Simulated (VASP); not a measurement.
# Ti3Sn (P6_3/mmc) in VASP: notebook, part 2 of 2

VASP 6.6.1. Earlier steps stand in the parts before.

## 5. Relaxation of cell and atoms, PBEsol

This run uses another cell than the first one, of 17.34 Å³/atom, 0.964 times its volume.

The input, INCAR:

```
SYSTEM = Ti3Sn
ALGO = Normal ; EDIFF = 1E-7
EDIFFG = -0.005 ; ENCUT = 600
GGA = PS ; IBRION = 2
ISIF = 3 ; ISMEAR = 1
KPAR = 2 ; LASPH = .True.
LCHARG = .False. ; LREAL = .False.
LWAVE = .False. ; NELM = 80
NSW = 90 ; PREC = Accurate
SIGMA = 0.1
```

The input, KPOINTS:

```
k-points
0
Gamma
  9 9 8
  0 0 0
```

The input, POSCAR:

```
Ti3Sn                                   
1.0
    5.8397397871      0.0000000000      0.0000000000
   -2.9198698936      5.0573630071      0.0000000000
    0.0000000000     -0.0000000000      4.6980569893
  Ti              Sn            
     6     2
Direct
     0.1641846180722207    0.3283692361444414    0.7500000000000000
     0.6716307638555586    0.8358153819277793    0.7500000000000000
     0.1641846180722207    0.8358153819277793    0.7500000000000000
     0.8358153819277793    0.6716307638555586    0.2500000000000000
     0.3283692361444414    0.1641846180722207    0.2500000000000000
     0.8358153819277793    0.1641846180722207    0.2500000000000000
     0.6666666699999979    0.3333333300000021    0.7500000000000000
     0.3333333300000021    0.6666666699999979    0.2500000000000000
```

Potentials or basis: VASP PAW PBE potentials, release 64 (Ti_sv, Sn_d).

Started as:

```
$ cat potpaw_PBE.64/Ti_sv/POTCAR potpaw_PBE.64/Sn_d/POTCAR > POTCAR
$ mpirun -np 2 vasp_std > vasp.out
```

OUTCAR:

```text
SYSTEM = Ti3Sn
   EDIFF = 1E-7
   EDIFFG = -0.005
   ENCUT = 600
   GGA = PS
   IBRION = 2
   ISIF = 3
   ISMEAR = 1
   LASPH = .True.
   LREAL = .False.
   NELM = 80
   NSW = 90
   PREC = Accurate

 ion  position               nearest neighbor table
   1  0.164  0.328  0.750-   2 2.88   3 2.88   6 2.88   6 2.88   5 2.88   5 2.88   8 2.91   8 2.91
                             7 2.92   7 2.92
   2  0.672  0.836  0.750-   1 2.88   3 2.88   6 2.88   6 2.88   4 2.88   4 2.88   8 2.91   8 2.91
                             7 2.92   7 2.92
   3  0.164  0.836  0.750-   2 2.88   1 2.88   4 2.88   4 2.88   5 2.88   5 2.88   8 2.91   8 2.91
                             7 2.92   7 2.92
   4  0.836  0.672  0.250-   5 2.88   6 2.88   3 2.88   3 2.88   2 2.88   2 2.88   7 2.91   7 2.91
                             8 2.92   8 2.92
   5  0.328  0.164  0.250-   4 2.88   6 2.88   3 2.88   3 2.88   1 2.88   1 2.88   7 2.91   7 2.91
                             8 2.92   8 2.92
   6  0.836  0.164  0.250-   5 2.88   4 2.88   1 2.88   1 2.88   2 2.88   2 2.88   7 2.91   7 2.91
                             8 2.92   8 2.92
   7  0.667  0.333  0.750-   6 2.91   6 2.91   5 2.91   5 2.91   4 2.91   4 2.91   1 2.92   2 2.92
                             3 2.92   3 2.92   1 2.92   2 2.92
   8  0.333  0.667  0.250-   3 2.91   3 2.91   2 2.91   2 2.91   1 2.91   1 2.91   4 2.92   5 2.92
                             6 2.92   6 2.92   4 2.92   5 2.92
[... 266 lines left out ...]
      1     -46.8661      2.00000
      2     -46.7809      2.00000
      3     -46.7809      2.00000
      4     -46.7704      2.00000
      5     -46.7346      2.00000
      6     -46.7346      2.00000
[... 1501 lines left out ...]
     59      11.4389     -0.00000
     60      11.7122      0.00000

 [... further k-points ...]
[... 5 lines left out ...]
  --------------------------------------------------------------------------------------
  -------------------------------------------------------------------------------------
  Total        0.0054875      0.0054875      0.0178733     -0.0000000     -0.0000000     -0.0000000
  in kB        0.0633865      0.0633865      0.2064558     -0.0000000     -0.0000000     -0.0000000
  external PRESSURE =       0.1110763 kB  Pullay stress =       0.0000000 kB

 VOLUME and BASIS-vectors are now :
 -----------------------------------------------------------------------------
  energy-cutoff  :      600.00
  volume of cell :      138.70
      direct lattice vectors                 reciprocal lattice vectors
     5.837809833  0.000000000  0.000000000     0.171297118  0.098898437 -0.000000000
    -2.918904916  5.055691618 -0.000000000    -0.000000000  0.197796874 -0.000000000
     0.000000000  0.000000000  4.699565320    -0.000000000  0.000000000  0.212785637

 POSITION                                       TOTAL-FORCE (eV/Angst)
 -----------------------------------------------------------------------------------
     -0.00000      1.65972      3.52467         0.000000     -0.003007      0.000000
      1.48154      4.22583      3.52467         0.002604      0.001503     -0.000000
     -1.48154      4.22583      3.52467        -0.002604      0.001503     -0.000000
      2.91890      3.39597      1.17489        -0.000000      0.003007     -0.000000
      1.43736      0.82986      1.17489        -0.002604     -0.001503      0.000000
      4.40045      0.82986      1.17489         0.002604     -0.001503     -0.000000
      2.91890      1.68523      3.52467         0.000000      0.000000     -0.000000
     -0.00000      3.37046      1.17489         0.000000      0.000000     -0.000000
 -----------------------------------------------------------------------------------
    total drift:                               -0.000058      0.000034     -0.000000

  FREE ENERGIE OF THE ION-ELECTRON SYSTEM (eV)
  ---------------------------------------------------
  free  energy   TOTEN  =       -61.3222252172 eV

  energy  without entropy=      -61.3213800359  energy(sigma->0) =      -61.32194349

 reached required accuracy - stopping structural energy minimisation
```

OSZICAR:

```text
N       E                     dE             d eps       ncg     rms          rms(c)
DAV:   1     0.147300433682E+04    0.14730E+04   -0.52965E+04  7264   0.260E+03
DAV:   2     0.172751447989E+03   -0.13003E+04   -0.12812E+04  7200   0.747E+02
[... 17 lines left out ...]
DAV:   2    -0.613223194782E+02   -0.18413E-04   -0.31584E-03  8112   0.379E-01    0.694E-02
DAV:   3    -0.613222180788E+02    0.10140E-03   -0.40198E-04 10164   0.143E-01    0.167E-02
DAV:   4    -0.613222214317E+02   -0.33529E-05   -0.73620E-05  9816   0.556E-02    0.875E-03
DAV:   5    -0.613222234182E+02   -0.19866E-05   -0.57824E-06 11732   0.116E-02    0.560E-03
DAV:   6    -0.613222252641E+02   -0.18459E-05   -0.16081E-06  8368   0.748E-03    0.910E-04
DAV:   7    -0.613222252172E+02    0.46963E-07   -0.37037E-07  7116   0.352E-03
   2 F= -.61322225E+02 E0= -.61321943E+02  d E =-.413607E-04
```

CONTCAR:

```text
Ti3Sn
   1.00000000000000
     5.8378098327054930    0.0000000000000191    0.0000000000000000
    -2.9189049164027137    5.0556916175662208   -0.0000000000000000
     0.0000000000000000    0.0000000000000000    4.6995653202335381
  Ti              Sn
     6     2
Direct
     0.1641438010152939    0.3282876020305878    0.7500000000000000
     0.6717123979694122    0.8358561989847061    0.7500000000000000
     0.1641438010152939    0.8358561989847061    0.7500000000000000
     0.8358561989847061    0.6717123979694122    0.2500000000000000
     0.3282876020305878    0.1641438010152939    0.2500000000000000
     0.8358561989847061    0.1641438010152939    0.2500000000000000
     0.6666666699999979    0.3333333300000021    0.7500000000000000
     0.3333333300000021    0.6666666699999979    0.2500000000000000

  0.00000000E+00  0.00000000E+00  0.00000000E+00
  0.00000000E+00  0.00000000E+00  0.00000000E+00
  0.00000000E+00  0.00000000E+00  0.00000000E+00
  0.00000000E+00  0.00000000E+00  0.00000000E+00
  0.00000000E+00  0.00000000E+00  0.00000000E+00
  0.00000000E+00  0.00000000E+00  0.00000000E+00
  0.00000000E+00  0.00000000E+00  0.00000000E+00
  0.00000000E+00  0.00000000E+00  0.00000000E+00
```

Run time: 3.8 min. Hardware: 2 MPI ranks of Intel Xeon 6975P-C (Granite Rapids), shared host; peak memory 0.62 GiB.

Results:

```yaml
Free_energy: -61.3222 eV
Relaxed_volume: 17.34 Å³/atom
Relaxed_cell: a = 5.838 Å, b = 5.838 Å, c = 4.700 Å, α = 90.00°, β = 90.00°, γ = 120.00°
Space_group_after_relaxing_to_0.05_Å: P6_3/mmc (No. 194)
Energy_gained_by_relaxing: 0.0 meV/atom
Ionic_steps: 2
Pressure_after_relaxing: 0.0 GPa
Largest_force_after_relaxing: 0.003 eV/Å
Band_gap_on_the_k_mesh: none (metal or under the smearing width)
```

Forces on the atoms (eV/Å):
```
Ti   0.000 -0.003  0.000
Ti   0.003  0.002  0.000
Ti  -0.003  0.002  0.000
Ti   0.000  0.003  0.000
Ti  -0.003 -0.002  0.000
Ti   0.003 -0.002  0.000
Sn   0.000  0.000  0.000
Sn   0.000  0.000  0.000
```

Final structure:
```yaml
crystal:
  lattice:
    - [5.83781, 0.00000, 0.00000]
    - [-2.91890, 5.05569, 0.00000]
    - [0.00000, 0.00000, 4.69957]
  atoms:
    - { symbol: Ti, position: [0.16414, 0.32829, 0.75000] }
    - { symbol: Ti, position: [0.67171, 0.83586, 0.75000] }
    - { symbol: Ti, position: [0.16414, 0.83586, 0.75000] }
    - { symbol: Ti, position: [0.83586, 0.67171, 0.25000] }
    - { symbol: Ti, position: [0.32829, 0.16414, 0.25000] }
    - { symbol: Ti, position: [0.83586, 0.16414, 0.25000] }
    - { symbol: Sn, position: [0.66667, 0.33333, 0.75000] }
    - { symbol: Sn, position: [0.33333, 0.66667, 0.25000] }
```

Levels at points of the mesh, in eV from the Fermi level:
```tsv
k point	band 47	band 48	band 49	band 50	band 51	band 52	band 53	band 54
(0.00, 0.00, 0.00)	-1.03	-1.03	-0.94	-0.50	0.37	0.44	0.44	0.48
(0.00, 0.00, 0.50)	-1.04	-1.04	-0.45	-0.45	-0.17	-0.17	-0.17	-0.17
```

Caveat: the PAW data sets were made with another functional, which shifts forces and pressure a little.
